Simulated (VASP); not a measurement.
# IrOs (P-6m2) in VASP: notebook

Runs on IrOs. Level: r2SCAN. Tasks: single point.

Everything below comes from runs of VASP 6.6.1. Logs are shortened: lines on timing, memory, paths and dates and some standing lists are left out, and cuts for length are marked.

## (1) The cell of the first run

The structure is hexagonal, space group P-6m2 (No. 187). Conventional cell: a = 2.735 Å, b = 2.735 Å, c = 4.356 Å, α = 90.00°, β = 90.00°, γ = 120.00°. Within 3.5 Å of Os (site symmetry -6m2) lie 6 Ir at 2.69 Å and 6 Os at 2.73 Å. Within 3.5 Å of Ir (site symmetry -6m2) lie 6 Os at 2.69 Å and 6 Ir at 2.73 Å.

## (2) Single point, r2SCAN

Input file POSCAR:

```
IrOs
1.0
    2.7347045778      0.0000000000      0.0000000000
   -1.3673522889      2.3683236363      0.0000000000
    0.0000000000      0.0000000000      4.3557035772
Os Ir
1 1
Direct
    0.3333333333      0.6666666667      0.0000000000
    0.6666666667      0.3333333333      0.5000000000
```

Input file INCAR.step1:

```
SYSTEM = IrOs
PREC = Accurate
ENCUT = 520
ISMEAR = 0
SIGMA = 0.1
LREAL = .False.
LASPH = .True.
NELM = 60
NBANDS = 16
GGA = PE
ALGO = Normal
EDIFF = 1E-4
LWAVE = .True.
LCHARG = .False.
```

Input file INCAR.step2:

```
SYSTEM = IrOs
PREC = Accurate
ENCUT = 520
EDIFF = 1E-6
ISMEAR = 0
SIGMA = 0.1
LREAL = .False.
LASPH = .True.
NELM = 60
ALGO = Normal
ISIF = 2
LWAVE = .False.
LCHARG = .False.
METAGGA = R2SCAN
LMIXTAU = .True.
NBANDS = 16
ISTART = 1
```

Input file KPOINTS:

```
Automatic mesh
0
Gamma
  18 18 10
  0 0 0
```

Potentials or basis: VASP PAW PBE potentials, release 64 (Os, Ir).

Command:

```
> cat potpaw_PBE.64/Os/POTCAR potpaw_PBE.64/Ir/POTCAR > POTCAR
> cp INCAR.step1 INCAR
> mpirun -np 1 vasp_std > vasp.out
> cp INCAR.step2 INCAR
> mpirun -np 1 vasp_std > vasp.out
```

OUTCAR:

```text
SYSTEM = IrOs
   PREC = Accurate
   ENCUT = 520
   EDIFF = 1E-6
   ISMEAR = 0
   LREAL = .False.
   LASPH = .True.
   NELM = 60
   ISIF = 2
   METAGGA = R2SCAN
   ISTART = 1

 ion  position               nearest neighbor table
   1  0.333  0.667  0.000-   2 2.69   2 2.69   2 2.69   2 2.69   2 2.69   2 2.69
   2  0.667  0.333  0.500-   1 2.69   1 2.69   1 2.69   1 2.69   1 2.69   1 2.69

  LATTYP: Found a hexagonal cell.
 ALAT       =     2.7347045778
 C/A-ratio  =     1.5927510461

  Lattice vectors:

 A1 = (   2.7347045778,   0.0000000000,   0.0000000000)
 A2 = (  -1.3673522889,   2.3683236363,   0.0000000000)
 A3 = (   0.0000000000,   0.0000000000,   4.3557035772)

Analysis of symmetry for initial positions (statically):
=====================================================================
 Subroutine PRICEL returns:
 Original cell was already a primitive cell.

 Routine SETGRP: Setting up the symmetry group for a
 hexagonal supercell.

 Subroutine GETGRP returns: Found 12 space group operations
 (whereof 12 operations were pure point group operations)
 out of a pool of 24 trial point group operations.

The static configuration has the point symmetry D_3h.

Analysis of symmetry for dynamics (positions and initial velocities):
=====================================================================
 Subroutine PRICEL returns:
 Original cell was already a primitive cell.

 Routine SETGRP: Setting up the symmetry group for a
 hexagonal supercell.

 Subroutine GETGRP returns: Found 12 space group operations
 (whereof 12 operations were pure point group operations)
 out of a pool of 24 trial point group operations.

The dynamic configuration has the point symmetry D_3h.

 Subroutine INISYM returns: Found 12 space group operations
 (whereof 12 operations are pure point group operations),
 and found     1 'primitive' translations

----------------------------------------------------------------------------------------

                                     Primitive cell

  volume of cell :      28.2104

  direct lattice vectors                    reciprocal lattice vectors
     2.734704578  0.000000000  0.000000000     0.365670211  0.211119795  0.000000000
    -1.367352289  2.368323636  0.000000000     0.000000000  0.422239590  0.000000000
     0.000000000  0.000000000  4.355703577     0.000000000  0.000000000  0.229584034

  length of vectors
     2.734704578  2.734704578  4.355703577     0.422239590  0.422239590  0.229584034

  position of ions in fractional coordinates (direct lattice)
     0.333333333  0.666666667  0.000000000
     0.666666667  0.333333333  0.500000000

  ion indices of the primitive-cell ions
   primitive index   ion index
                 1           1
                 2           2

----------------------------------------------------------------------------------------

 KPOINTS: Automatic mesh

Automatic generation of k-mesh.
 Grid dimensions read from file:
 generate k-points for:   18   18   10

 Generating k-lattice:

  Cartesian coordinates                     Fractional coordinates (reciprocal lattice)
     0.020315012  0.011728877  0.000000000     0.055555556  0.000000000  0.000000000
     0.000000000  0.023457755  0.000000000     0.000000000  0.055555556  0.000000000
     0.000000000  0.000000000  0.022958403     0.000000000  0.000000000  0.100000000

  Length of vectors
     0.023457755  0.023457755  0.022958403

  Shift w.r.t. Gamma in fractional coordinates (k-lattice)
     0.000000000  0.000000000  0.000000000

 Subroutine IBZKPT returns following result:
 ===========================================

 Found    222 irreducible k-points:

 Following reciprocal coordinates:
            Coordinates               Weight
  0.000000  0.000000  0.000000      1.000000
  0.055556  0.000000  0.000000      6.000000
  0.111111  0.000000  0.000000      6.000000
  0.166667 -0.000000  0.000000      6.000000
  0.222222 -0.000000  0.000000      6.000000
  0.277778  0.000000  0.000000      6.000000
[... 16 lines left out ...]
  0.333333  0.111111  0.000000     12.000000
  0.388889  0.111111  0.000000     12.000000
 [... further k-points ...]
   k-points           NKPTS =    222   k-points in BZ     NKDIM =    222   number of bands    NBANDS=     16
   number of dos      NEDOS =    301   number of ions     NIONS =      2
   total plane-waves  NPLWV =  12800
   dimension x,y,z NGX =    20 NGY =   20 NGZ =   32
   dimension x,y,z NGXF=    40 NGYF=   40 NGZF=   64
   ions per type =               1   1
   NGX,Y,Z   is equivalent  to a cutoff of  12.16, 12.16, 12.21 a.u.
   NGXF,Y,Z  is equivalent  to a cutoff of  24.32, 24.32, 24.43 a.u.
 SYSTEM =  IrOs
   PREC   = accura    normal or accurate (medium, high low for compatibility)
   ISTART =      1    job   : 0-new  1-cont  2-samecut
   ICHARG =      0    charge: 1-file 2-atom 10-const
   ISPIN  =      1    spin polarized calculation?
   LNONCOLLINEAR =      F non collinear calculations
   LSORBIT =      F    spin-orbit coupling
   LASPH  =      T    aspherical Exc in radial PAW
   ENCUT  =  520.0 eV  38.22 Ry    6.18 a.u.   5.08  5.08  8.10*2*pi/ulx,y,z
   NELM   =     60;   NELMIN=  2; NELMDL=  0     # of ELM steps
   EDIFF  = 0.1E-05   stopping-criterion for ELM
   LREAL  =      F    real-space projection
   EDIFFG = 0.1E-04   stopping-criterion for IOM
   NSW    =      0    number of steps for IOM
   IBRION =     -1    ionic relax: 0-MD 1-quasi-New 2-CG
   NFREE  =      0    steps in history (QN), initial steepest desc. (CG)
   ISIF   =      2    stress and relaxation
   ISYM   =      2    0-nonsym 1-usesym 2-fastsym
   POTIM  = 0.5000    time-step for ionic-motion
   TEBEG  =    0.0;   TEEND  =   0.0 temperature during run
   PSTRESS=    0.0 pullay stress
   NELECT =      17.0000    total number of electrons
   NUPDOWN=      -1.0000    fix difference up-down
   EMIN   =  10.00;   EMAX   =-10.00  energy-range for DOS
   EFERMI =   0.00;   METHOD = LEGACY
   ISMEAR =     0;   SIGMA  =   0.10  broadening in eV -4-tet -1-fermi 0-gaus
   EFERMI_NEDOS =   21; number of points for ismear=-14 and -15
   IALGO  =     38    algorithm
   IMIX   =      4    mixing-type and parameters
     AMIX     =   0.40;   BMIX     =  1.00
     AMIX_MAG =   1.60;   BMIX_MAG =  1.00
  volume/ion in A,a.u.               =      14.11        95.19
  Fermi-wavevector in a.u.,A,eV,Ry     =   1.382785  2.613084 26.015609  1.912093
  Thomas-Fermi vector in A             =   2.507444
   LORBIT       =      0    0 simple, 1 ext, 2 COOP (PROOUT), +10 PAW based schemes
   METAGGA = R2SCAN    functional components
   LHFCALC =     F    Hartree Fock is set to
   AEXX    =    0.0000 exact exchange contribution
   IVDW    =     0    specifies the selected vdW correction
   LEPSILON=     F    determine dielectric tensor
   LRPA    =     F    only Hartree local field effects (RPA)
 non-spin polarized calculation
 Gauss-broadening in eV      SIGMA  =   0.10
  energy-cutoff  :      520.00
  volume of cell :       28.21
 maximum number of plane-waves:       780
   NGX = 11   NGY = 11   NGZ = 17

 number of electron      16.9999999 magnetization

 Free energy of the ion-electron system (eV)
  ---------------------------------------------------
  ext. energy  EPLUGINS =         0.00000000
  ---------------------------------------------------
  free energy    TOTEN  =      -105.30047899 eV

  energy without entropy =     -105.29467333  energy(sigma->0) =     -105.29757616

 E-fermi :   9.9388     XC(G=0): -15.3516

 val. band max:        9.9193248585   @ k =   0.2778   0.1111   0.2000
 cond. band min:       9.9434078589   @ k =   0.2778   0.1111   0.3000
 fundamental gap:      0.0240830005
 Fermi energy:         9.9387742768

 k-point     1 :       0.0000    0.0000    0.0000
  band No.  band energies     occupation
      1      -1.7897      2.00000
      2       1.4386      2.00000
      3       5.9785      2.00000
      4       5.9785      2.00000
      5       6.2680      2.00000
      6       7.1528      2.00000
[... 8 lines left out ...]
     15      27.2597      0.00000
     16      28.3301      0.00000

 k-point     2 :       0.0556    0.0000    0.0000
  band No.  band energies     occupation
      1      -1.6617      2.00000
      2       1.5515      2.00000
      3       5.7425      2.00000
      4       6.0834      2.00000
      5       6.4553      2.00000
      6       7.0969      2.00000
[... 8 lines left out ...]
     15      27.4249      0.00000
     16      28.5390      0.00000

 k-point     3 :       0.1111    0.0000    0.0000
  band No.  band energies     occupation
      1      -1.2880      2.00000
      2       1.8677      2.00000
      3       5.3651      2.00000
      4       6.3929      2.00000
      5       6.5954      2.00000
      6       6.7883      2.00000
[... 8 lines left out ...]
     15      27.8580      0.00000
     16      29.0266      0.00000

 k-point     4 :       0.1667   -0.0000    0.0000
  band No.  band energies     occupation
      1      -0.7018      2.00000
      2       2.3038      2.00000
      3       4.9999      2.00000
      4       5.9112      2.00000
      5       6.4208      2.00000
      6       6.8916      2.00000
[... 8 lines left out ...]
     15      28.0869      0.00000
     16      28.7003      0.00000

 k-point     5 :       0.2222   -0.0000    0.0000
  band No.  band energies     occupation
      1       0.0329      2.00000
      2       2.6662      2.00000
      3       4.8122      2.00000
      4       5.0237      2.00000
      5       6.2167      2.00000
      6       6.5961      2.00000
[... 8 lines left out ...]
     15      27.2316      0.00000
     16      27.6143      0.00000

 k-point     6 :       0.2778    0.0000    0.0000
  band No.  band energies     occupation
      1       0.8080      2.00000
      2       2.7236      2.00000
      3       4.2434      2.00000
      4       4.9501      2.00000
      5       6.2064      2.00000
      6       6.2858      2.00000
[... 8 lines left out ...]
     15      26.0135      0.00000
     16      26.2276      0.00000

 k-point     7 :       0.3333    0.0000    0.0000
  band No.  band energies     occupation
      1       1.4666      2.00000
      2       2.5466      2.00000
      3       3.6114      2.00000
      4       5.2884      2.00000
      5       6.0195      2.00000
      6       6.4877      2.00000
[... 8 lines left out ...]
     15      24.4973      0.00000
     16      25.4031      0.00000

 k-point     8 :       0.3889   -0.0000    0.0000
  band No.  band energies     occupation
      1       1.8651      2.00000
      2       2.3517      2.00000
      3       3.1482      2.00000
      4       5.7342      2.00000
      5       5.8169      2.00000
      6       6.6965      2.00000
[... 8 lines left out ...]
     15      23.1804      0.00000
     16      24.8013      0.00000

 k-point     9 :       0.4444   -0.0000    0.0000
  band No.  band energies     occupation
      1       1.9756      2.00000
      2       2.2761      2.00000
      3       2.8660      2.00000
      4       5.6906      2.00000
      5       6.1858      2.00000
      6       6.5891      2.00000
[... 8 lines left out ...]
     15      22.2395      0.00000
     16      23.3485      0.00000
[... 172 lines left out ...]
 k-point    19 :       0.1111    0.1111    0.0000
  band No.  band energies     occupation
      1      -0.3605      2.00000
      2       2.5733      2.00000
      3       4.7308      2.00000
      4       5.5867      2.00000
      5       6.3733      2.00000
      6       6.5059      2.00000
[... 8 lines left out ...]
     15      27.0663      0.00000
     16      28.4340      0.00000

 k-point    20 :       0.1667    0.1111    0.0000
  band No.  band energies     occupation
      1       0.3624      2.00000
      2       2.9804      2.00000
      3       4.4404      2.00000
      4       4.8317      2.00000
      5       6.1662      2.00000
      6       6.2317      2.00000
[... 8 lines left out ...]
     15      25.6168      0.00000
     16      27.4351      0.00000

 k-point    21 :       0.2222    0.1111    0.0000
  band No.  band energies     occupation
      1       1.1430      2.00000
      2       3.0915      2.00000
      3       4.1383      2.00000
      4       4.4705      2.00000
      5       5.9034      2.00000
      6       6.2510      2.00000
[... 8 lines left out ...]
     15      24.2903      0.00000
     16      26.5378      0.00000

 k-point    22 :       0.2778    0.1111    0.0000
  band No.  band energies     occupation
      1       1.8259      2.00000
      2       2.9041      2.00000
      3       3.5639      2.00000
      4       4.8153      2.00000
      5       5.7174      2.00000
      6       6.5115      2.00000
[... 8 lines left out ...]
     15      22.8610      0.00000
     16      25.8135      0.00000

 k-point    23 :       0.3333    0.1111    0.0000
  band No.  band energies     occupation
      1       2.2478      2.00000
      2       2.6940      2.00000
      3       3.1377      2.00000
      4       5.2987      2.00000
      5       5.6040      2.00000
      6       6.7132      2.00000
[... 8 lines left out ...]
     15      21.5215      0.00000
     16      25.2835      0.00000

 k-point    24 :       0.3889    0.1111    0.0000
  band No.  band energies     occupation
      1       2.3572      2.00000
      2       2.6203      2.00000
      3       2.8762      2.00000
      4       5.5502      2.00000
      5       5.7708      2.00000
      6       6.5373      2.00000
[... 8 lines left out ...]
     15      21.6442      0.00000
     16      24.3908      0.00000

 [... further k-points ...]

------------------------ aborting loop because EDIFF is reached ----------------------------------------

  FORCE on cell =-STRESS in cart. coord.  units (eV):
  Direction    XX          YY          ZZ          XY          YZ          ZX
  --------------------------------------------------------------------------------------
  -------------------------------------------------------------------------------------
  Total        0.3093429      0.3093429      0.3441179     -0.0000000      0.0000000      0.0000000
  in kB       17.5687562     17.5687562     19.5437590     -0.0000000      0.0000000      0.0000000
  external PRESSURE =      18.2270904 kB  Pullay stress =       0.0000000 kB

 VOLUME and BASIS-vectors are now :
 -----------------------------------------------------------------------------
  energy-cutoff  :      520.00
  volume of cell :       28.21
      direct lattice vectors                 reciprocal lattice vectors
     2.734704578  0.000000000  0.000000000     0.365670211  0.211119795  0.000000000
    -1.367352289  2.368323636  0.000000000     0.000000000  0.422239590  0.000000000
     0.000000000  0.000000000  4.355703577     0.000000000  0.000000000  0.229584034

 POSITION                                       TOTAL-FORCE (eV/Angst)
 -----------------------------------------------------------------------------------
     -0.00000      1.57888      0.00000        -0.000000      0.000000      0.000000
      1.36735      0.78944      2.17785         0.000000     -0.000000      0.000000
 -----------------------------------------------------------------------------------
    total drift:                               -0.000000      0.000000      0.000000

  FREE ENERGIE OF THE ION-ELECTRON SYSTEM (eV)
  ---------------------------------------------------
  free  energy   TOTEN  =      -105.3004789929 eV

  energy  without entropy=     -105.2946733319  energy(sigma->0) =     -105.29757616
```

Run time: 5.1 min. Hardware: 1 thread of AMD EPYC 7R13, shared host; peak memory 0.21 GiB.

What came out:

| Property | Result |
| --- | --- |
| Free energy | -105.3005 eV |
| Pressure | 1.8 GPa |
| Band gap on the k mesh | zero (an odd number of electrons rules out a gap without spin polarisation) |

Caveat: the PAW data sets were made with another functional, which shifts forces and pressure a little; spin-orbit coupling is left out, which moves the levels of the heavy elements.

(Part 1 of 2 ends here.)
